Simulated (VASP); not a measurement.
# BaTiO3 (Amm2) in VASP: a series of runs

The runs below take BaTiO3 through single point, relaxation of shape and atoms at fixed volume, with LDA.

All numbers are computed with VASP 6.6.1; they aren't measurements. Logs are shortened: lines on timing, memory, paths and dates and some standing lists are left out, and cuts for length are marked.

### Step 1. The cell of the first run

It takes space group Amm2 (No. 38, orthorhombic). Conventional cell: a = 3.942 Å, b = 5.677 Å, c = 5.705 Å, α = 90.00°, β = 90.00°, γ = 90.00°. Within 2.6 Å of O (site symmetry mm2) lie 2 Ti at 1.98 Å. Within 2.5 Å of O (site symmetry m) lie 2 Ti at 1.85 to 2.18 Å. Within 2.5 Å of Ti (site symmetry mm2) lie 6 O at 1.85 to 2.18 Å. Ba (site symmetry mm2) has 12 O at 2.74 to 2.96 Å and 8 Ti at 3.40 to 3.53 Å within 3.6 Å.

### Step 2. Single point, LDA (12.77 Å³/atom)

INCAR

```
PREC     = Accurate       # precision mode
ENCUT    = 520            # plane-wave cutoff, eV
EDIFF    = 1E-6           # SCF threshold, eV
ISMEAR   = 0              # smearing method
SIGMA    = 0.01           # smearing width, eV
LREAL    = F              # projectors in reciprocal space
LASPH    = T              # aspherical terms in the spheres
NELM     = 80             # most SCF steps
ALGO     = Normal         # electronic algorithm
ISIF     = 2              # what is computed and relaxed
LWAVE    = F              # write WAVECAR
LCHARG   = T              # write CHGCAR
GGA      = CA             # functional
LELF     = T              # ELF
LVHAR    = T            
NBANDS   = 28             # bands
```

KPOINTS

```
regular mesh
0
Gamma
  8 8 8
```

POSCAR

```
BaTiO3
1.0
    3.9417976025      0.0000000000      0.0000000000
    0.0000000000      2.8384122251      2.8526436578
    0.0000000000     -2.8384122251      2.8526436578
O Ti Ba
3 1 1
Direct
    0.0000000000      0.4900006973      0.4900006973
    0.5000000000      0.4934511718      0.9815648504
    0.5000000000      0.9815648504      0.4934511718
    0.5000000000      0.5226918507      0.5226918507
    0.0000000000      0.0091714294      0.0091714294
```

Potentials or basis: VASP PAW LDA potentials, release 64 (O, Ti_sv, Ba_sv).

Launch:

```sh
cat potpaw_LDA.64/O/POTCAR potpaw_LDA.64/Ti_sv/POTCAR potpaw_LDA.64/Ba_sv/POTCAR > POTCAR
mpirun -np 1 vasp_std > vasp.out
```

OUTCAR:

```text
PREC = Accurate
   ENCUT = 520
   EDIFF = 1E-6
   ISMEAR = 0
   LREAL = F
   LASPH = T
   NELM = 80
   ISIF = 2
   GGA = CA

 ion  position               nearest neighbor table
   1  0.000  0.490  0.490-   4 1.98   4 1.98   5 2.74   5 2.84   5 2.84   5 2.96
   2  0.500  0.493  0.982-   4 1.85   4 2.18   5 2.77   5 2.77   5 2.86   5 2.86
   3  0.500  0.982  0.493-   4 1.85   4 2.18   5 2.77   5 2.77   5 2.86   5 2.86
   4  0.500  0.523  0.523-   2 1.85   3 1.85   1 1.98   1 1.98   3 2.18   2 2.18   5 3.40   5 3.40
                             5 3.46   5 3.46   5 3.46   5 3.46   5 3.53   5 3.53
   5  0.000  0.009  0.009-   1 2.74   2 2.77   3 2.77   2 2.77   3 2.77   1 2.84   1 2.84   3 2.86
                             2 2.86   3 2.86   2 2.86   1 2.96   4 3.40   4 3.40   4 3.46   4 3.46

  LATTYP: Found a base centered orthorhombic cell.
 ALAT       =     5.6768244502
 B/A-ratio  =     1.0050138710
 C/A-ratio  =     0.6943666546

  Lattice vectors:

 A1 = (   0.0000000000,   2.8384122251,  -2.8526436578)
 A2 = (   0.0000000000,   2.8384122251,   2.8526436578)
 A3 = (   3.9417976025,   0.0000000000,   0.0000000000)

Analysis of symmetry for initial positions (statically):
=====================================================================
 Subroutine PRICEL returns:
 Original cell was already a primitive cell.

 Routine SETGRP: Setting up the symmetry group for a
 base centered orthorhombic supercell.

 Subroutine GETGRP returns: Found  4 space group operations
 (whereof  4 operations were pure point group operations)
 out of a pool of  8 trial point group operations.

The static configuration has the point symmetry C_2v.

Analysis of symmetry for dynamics (positions and initial velocities):
=====================================================================
 Subroutine PRICEL returns:
 Original cell was already a primitive cell.

 Routine SETGRP: Setting up the symmetry group for a
 base centered orthorhombic supercell.

 Subroutine GETGRP returns: Found  4 space group operations
 (whereof  4 operations were pure point group operations)
 out of a pool of  8 trial point group operations.

The dynamic configuration has the point symmetry C_2v.

 Subroutine INISYM returns: Found  4 space group operations
 (whereof  4 operations are pure point group operations),
 and found     1 'primitive' translations

----------------------------------------------------------------------------------------

                                     Primitive cell

  volume of cell :      63.8333

  direct lattice vectors                    reciprocal lattice vectors
     3.941797602  0.000000000  0.000000000     0.253691361  0.000000000  0.000000000
     0.000000000  2.838412225  2.852643658     0.000000000  0.176154822  0.175276011
     0.000000000 -2.838412225  2.852643658     0.000000000 -0.176154822  0.175276011

  length of vectors
     3.941797602  4.024196789  4.024196789     0.253691361  0.248499902  0.248499902

  position of ions in fractional coordinates (direct lattice)
     0.000000000  0.490000697  0.490000697
     0.500000000  0.493451172  0.981564850
     0.500000000  0.981564850  0.493451172
     0.500000000  0.522691851  0.522691851
     0.000000000  0.009171429  0.009171429

  ion indices of the primitive-cell ions
   primitive index   ion index
                 1           1
                 2           2
                 3           3
                 4           4
                 5           5

----------------------------------------------------------------------------------------

 KPOINTS: regular mesh

Automatic generation of k-mesh.
 Grid dimensions read from file:
 generate k-points for:    8    8    8

 Generating k-lattice:

  Cartesian coordinates                     Fractional coordinates (reciprocal lattice)
     0.031711420  0.000000000  0.000000000     0.125000000  0.000000000  0.000000000
     0.000000000  0.022019353  0.021909501     0.000000000  0.125000000 -0.000000000
     0.000000000 -0.022019353  0.021909501     0.000000000 -0.000000000  0.125000000

  Length of vectors
     0.031711420  0.031062488  0.031062488

  Shift w.r.t. Gamma in fractional coordinates (k-lattice)
     0.000000000  0.000000000  0.000000000

 Subroutine IBZKPT returns following result:
 ===========================================

 Found    105 irreducible k-points:

 Following reciprocal coordinates:
            Coordinates               Weight
  0.000000  0.000000  0.000000      1.000000
  0.125000  0.000000  0.000000      2.000000
  0.250000  0.000000  0.000000      2.000000
  0.375000  0.000000  0.000000      2.000000
  0.500000  0.000000  0.000000      1.000000
  0.000000  0.125000 -0.000000      4.000000
[... 16 lines left out ...]
  0.250000  0.500000 -0.000000      4.000000
  0.375000  0.500000 -0.000000      4.000000
 [... further k-points ...]
   k-points           NKPTS =    105   k-points in BZ     NKDIM =    105   number of bands    NBANDS=     28
   number of dos      NEDOS =    301   number of ions     NIONS =      5
   total plane-waves  NPLWV =  27000
   dimension x,y,z NGX =    30 NGY =   30 NGZ =   30
   dimension x,y,z NGXF=    60 NGYF=   60 NGZF=   60
   ions per type =               3   1   1
   NGX,Y,Z   is equivalent  to a cutoff of  12.65, 12.39, 12.39 a.u.
   NGXF,Y,Z  is equivalent  to a cutoff of  25.31, 24.79, 24.79 a.u.
 SYSTEM =  unknown system
   PREC   = accura    normal or accurate (medium, high low for compatibility)
   ISTART =      0    job   : 0-new  1-cont  2-samecut
   ICHARG =      2    charge: 1-file 2-atom 10-const
   ISPIN  =      1    spin polarized calculation?
   LNONCOLLINEAR =      F non collinear calculations
   LSORBIT =      F    spin-orbit coupling
   LASPH  =      T    aspherical Exc in radial PAW
   ENCUT  =  520.0 eV  38.22 Ry    6.18 a.u.   7.33  7.48  7.48*2*pi/ulx,y,z
   NELM   =     80;   NELMIN=  2; NELMDL= -5     # of ELM steps
   EDIFF  = 0.1E-05   stopping-criterion for ELM
   LREAL  =      F    real-space projection
   EDIFFG = 0.1E-04   stopping-criterion for IOM
   NSW    =      0    number of steps for IOM
   IBRION =     -1    ionic relax: 0-MD 1-quasi-New 2-CG
   NFREE  =      0    steps in history (QN), initial steepest desc. (CG)
   ISIF   =      2    stress and relaxation
   ISYM   =      2    0-nonsym 1-usesym 2-fastsym
   POTIM  = 0.5000    time-step for ionic-motion
   TEBEG  =    0.0;   TEEND  =   0.0 temperature during run
   PSTRESS=    0.0 pullay stress
   NELECT =      40.0000    total number of electrons
   NUPDOWN=      -1.0000    fix difference up-down
   EMIN   =  10.00;   EMAX   =-10.00  energy-range for DOS
   EFERMI =   0.00;   METHOD = LEGACY
   ISMEAR =     0;   SIGMA  =   0.01  broadening in eV -4-tet -1-fermi 0-gaus
   EFERMI_NEDOS =   21; number of points for ismear=-14 and -15
   IALGO  =     38    algorithm
   IMIX   =      4    mixing-type and parameters
     AMIX     =   0.40;   BMIX     =  1.00
     AMIX_MAG =   1.60;   BMIX_MAG =  1.00
  volume/ion in A,a.u.               =      12.77        86.15
  Fermi-wavevector in a.u.,A,eV,Ry     =   1.400917  2.647349 26.702363  1.962568
  Thomas-Fermi vector in A             =   2.523830
   LORBIT       =      0    0 simple, 1 ext, 2 COOP (PROOUT), +10 PAW based schemes
   GGA     = CA    functional components
   LHFCALC =     F    Hartree Fock is set to
   AEXX    =    0.0000 exact exchange contribution
   IVDW    =     0    specifies the selected vdW correction
   LEPSILON=     F    determine dielectric tensor
   LRPA    =     F    only Hartree local field effects (RPA)
 non-spin polarized calculation
 Gauss-broadening in eV      SIGMA  =   0.01
  energy-cutoff  :      520.00
  volume of cell :       63.83
 maximum number of plane-waves:      1747
 NGX is ok and might be reduce to    30
   NGX = 15   NGY = 15   NGZ = 15

 number of electron      40.0000002 magnetization

 Free energy of the ion-electron system (eV)
  ---------------------------------------------------
  ext. energy  EPLUGINS =         0.00000000
  ---------------------------------------------------
  free energy    TOTEN  =       -44.14646661 eV

  energy without entropy =      -44.14646661  energy(sigma->0) =      -44.14646661

 E-fermi :   3.6159     XC(G=0): -11.7440

 val. band max:        3.5522632553   @ k =   0.5000   0.5000   0.5000
 cond. band min:       5.7014630464   @ k =   0.0000   0.0000   0.0000
 fundamental gap:      2.1491997911
 Fermi energy:         3.6158573964

 k-point     1 :       0.0000    0.0000    0.0000
  band No.  band energies     occupation
      1     -52.0235      2.00000
      2     -28.7113      2.00000
      3     -28.7007      2.00000
      4     -28.6451      2.00000
      5     -21.1321      2.00000
      6     -13.0278      2.00000
[... 20 lines left out ...]
     27       8.5648      0.00000
     28      10.7312      0.00000

 k-point     2 :       0.1250    0.0000    0.0000
  band No.  band energies     occupation
      1     -52.0233      2.00000
      2     -28.7110      2.00000
      3     -28.7003      2.00000
      4     -28.6548      2.00000
      5     -21.1122      2.00000
      6     -13.0381      2.00000
[... 20 lines left out ...]
     27       8.8754      0.00000
     28      11.1190      0.00000

 k-point     3 :       0.2500    0.0000    0.0000
  band No.  band energies     occupation
      1     -52.0228      2.00000
      2     -28.7100      2.00000
      3     -28.6994      2.00000
      4     -28.6781      2.00000
      5     -21.0634      2.00000
      6     -13.1169      2.00000
[... 20 lines left out ...]
     27       9.6163      0.00000
     28      11.8747      0.00000

 k-point     4 :       0.3750    0.0000    0.0000
  band No.  band energies     occupation
      1     -52.0223      2.00000
      2     -28.7090      2.00000
      3     -28.7015      2.00000
      4     -28.6980      2.00000
      5     -21.0135      2.00000
      6     -13.2414      2.00000
[... 578 lines left out ...]
     27      11.2917      0.00000
     28      11.9892      0.00000

 k-point    23 :       0.2500    0.5000   -0.0000
  band No.  band energies     occupation
      1     -52.0218      2.00000
      2     -28.7567      2.00000
      3     -28.7020      2.00000
      4     -28.6751      2.00000
      5     -20.9658      2.00000
      6     -13.0111      2.00000
[... 20 lines left out ...]
     27      11.9829      0.00000
     28      12.2734      0.00000

 k-point    24 :       0.3750    0.5000   -0.0000
  band No.  band energies     occupation
      1     -52.0213      2.00000
      2     -28.7551      2.00000
      3     -28.7012      2.00000
      4     -28.6975      2.00000
      5     -20.9331      2.00000
      6     -12.7839      2.00000
[... 20 lines left out ...]
     27      11.5634      0.00000
     28      13.0766      0.00000

 [... further k-points ...]
[... 5 lines left out ...]
  --------------------------------------------------------------------------------------
  -------------------------------------------------------------------------------------
  Total       -1.1237320     -1.0694175     -1.0998072      0.0000000      0.0000000      0.0000000
  in kB      -28.2049947    -26.8417332    -27.6044971      0.0000000      0.0000000      0.0000000
  external PRESSURE =     -27.5504084 kB  Pullay stress =       0.0000000 kB

 VOLUME and BASIS-vectors are now :
 -----------------------------------------------------------------------------
  energy-cutoff  :      520.00
  volume of cell :       63.83
      direct lattice vectors                 reciprocal lattice vectors
     3.941797602  0.000000000  0.000000000     0.253691361  0.000000000  0.000000000
     0.000000000  2.838412225  2.852643658     0.000000000  0.176154822  0.175276011
     0.000000000 -2.838412225  2.852643658     0.000000000 -0.176154822  0.175276011

 POSITION                                       TOTAL-FORCE (eV/Angst)
 -----------------------------------------------------------------------------------
      0.00000      0.00000      2.79559         0.000000      0.000000      0.023261
      1.97090     -1.38547      4.20770         0.000000     -0.050131      0.071117
      1.97090      1.38547      4.20770         0.000000      0.050131      0.071117
      1.97090      0.00000      2.98211         0.000000      0.000000     -0.117523
      0.00000      0.00000      0.05233         0.000000      0.000000     -0.047972
 -----------------------------------------------------------------------------------
    total drift:                                0.000000      0.000000     -0.000724

  FREE ENERGIE OF THE ION-ELECTRON SYSTEM (eV)
  ---------------------------------------------------
  free  energy   TOTEN  =       -44.1464666142 eV

  energy  without entropy=      -44.1464666142  energy(sigma->0) =      -44.14646661
```

Run time: 92 s. Hardware: 1 thread of Intel Xeon 6975P-C (Granite Rapids), shared host; peak memory 0.28 GiB.

What came out:

| Item | Value |
| --- | --- |
| Free energy | -44.1465 eV |
| Pressure | -2.8 GPa |
| Largest force | 0.118 eV/Å |
| Band gap on the k mesh | 2.15 eV (least direct gap 2.56 eV) |

Forces in eV/Å, atoms in the order of the input:
```
O    0.000  0.000  0.023
O    0.000 -0.050  0.071
O    0.000  0.050  0.071
Ti   0.000  0.000 -0.118
Ba   0.000  0.000 -0.048
```

Stress tensor (GPa, compression positive):
```
-2.82  0.00  0.00
 0.00 -2.68  0.00
 0.00  0.00 -2.76
```

Levels at points of the mesh, in eV from the valence-band top:
```csv
k point,band 18,band 19,band 20,band 21,band 22,band 23
"(0.00, 0.00, 0.00)",-0.55,-0.51,-0.41,2.15,2.39,2.46
"(0.50, 0.00, 0.00)",-1.61,-1.21,-1.06,2.58,3.71,3.90
"(0.00, 0.50, 0.00)",-1.74,-0.98,-0.79,2.40,3.76,3.78
"(0.50, 0.50, 0.00)",-0.94,-0.91,-0.09,3.81,3.83,4.16
"(0.00, 0.50, 0.50)",-0.93,-0.86,-0.27,3.76,3.82,4.08
"(0.50, 0.50, 0.50)",-0.19,-0.03,0.00,4.32,4.36,4.48
```

Caveat: spin-orbit coupling is left out, which moves the levels of the heavy elements. A k mesh can miss the band edges.

(Part 1 of 2 ends here.)
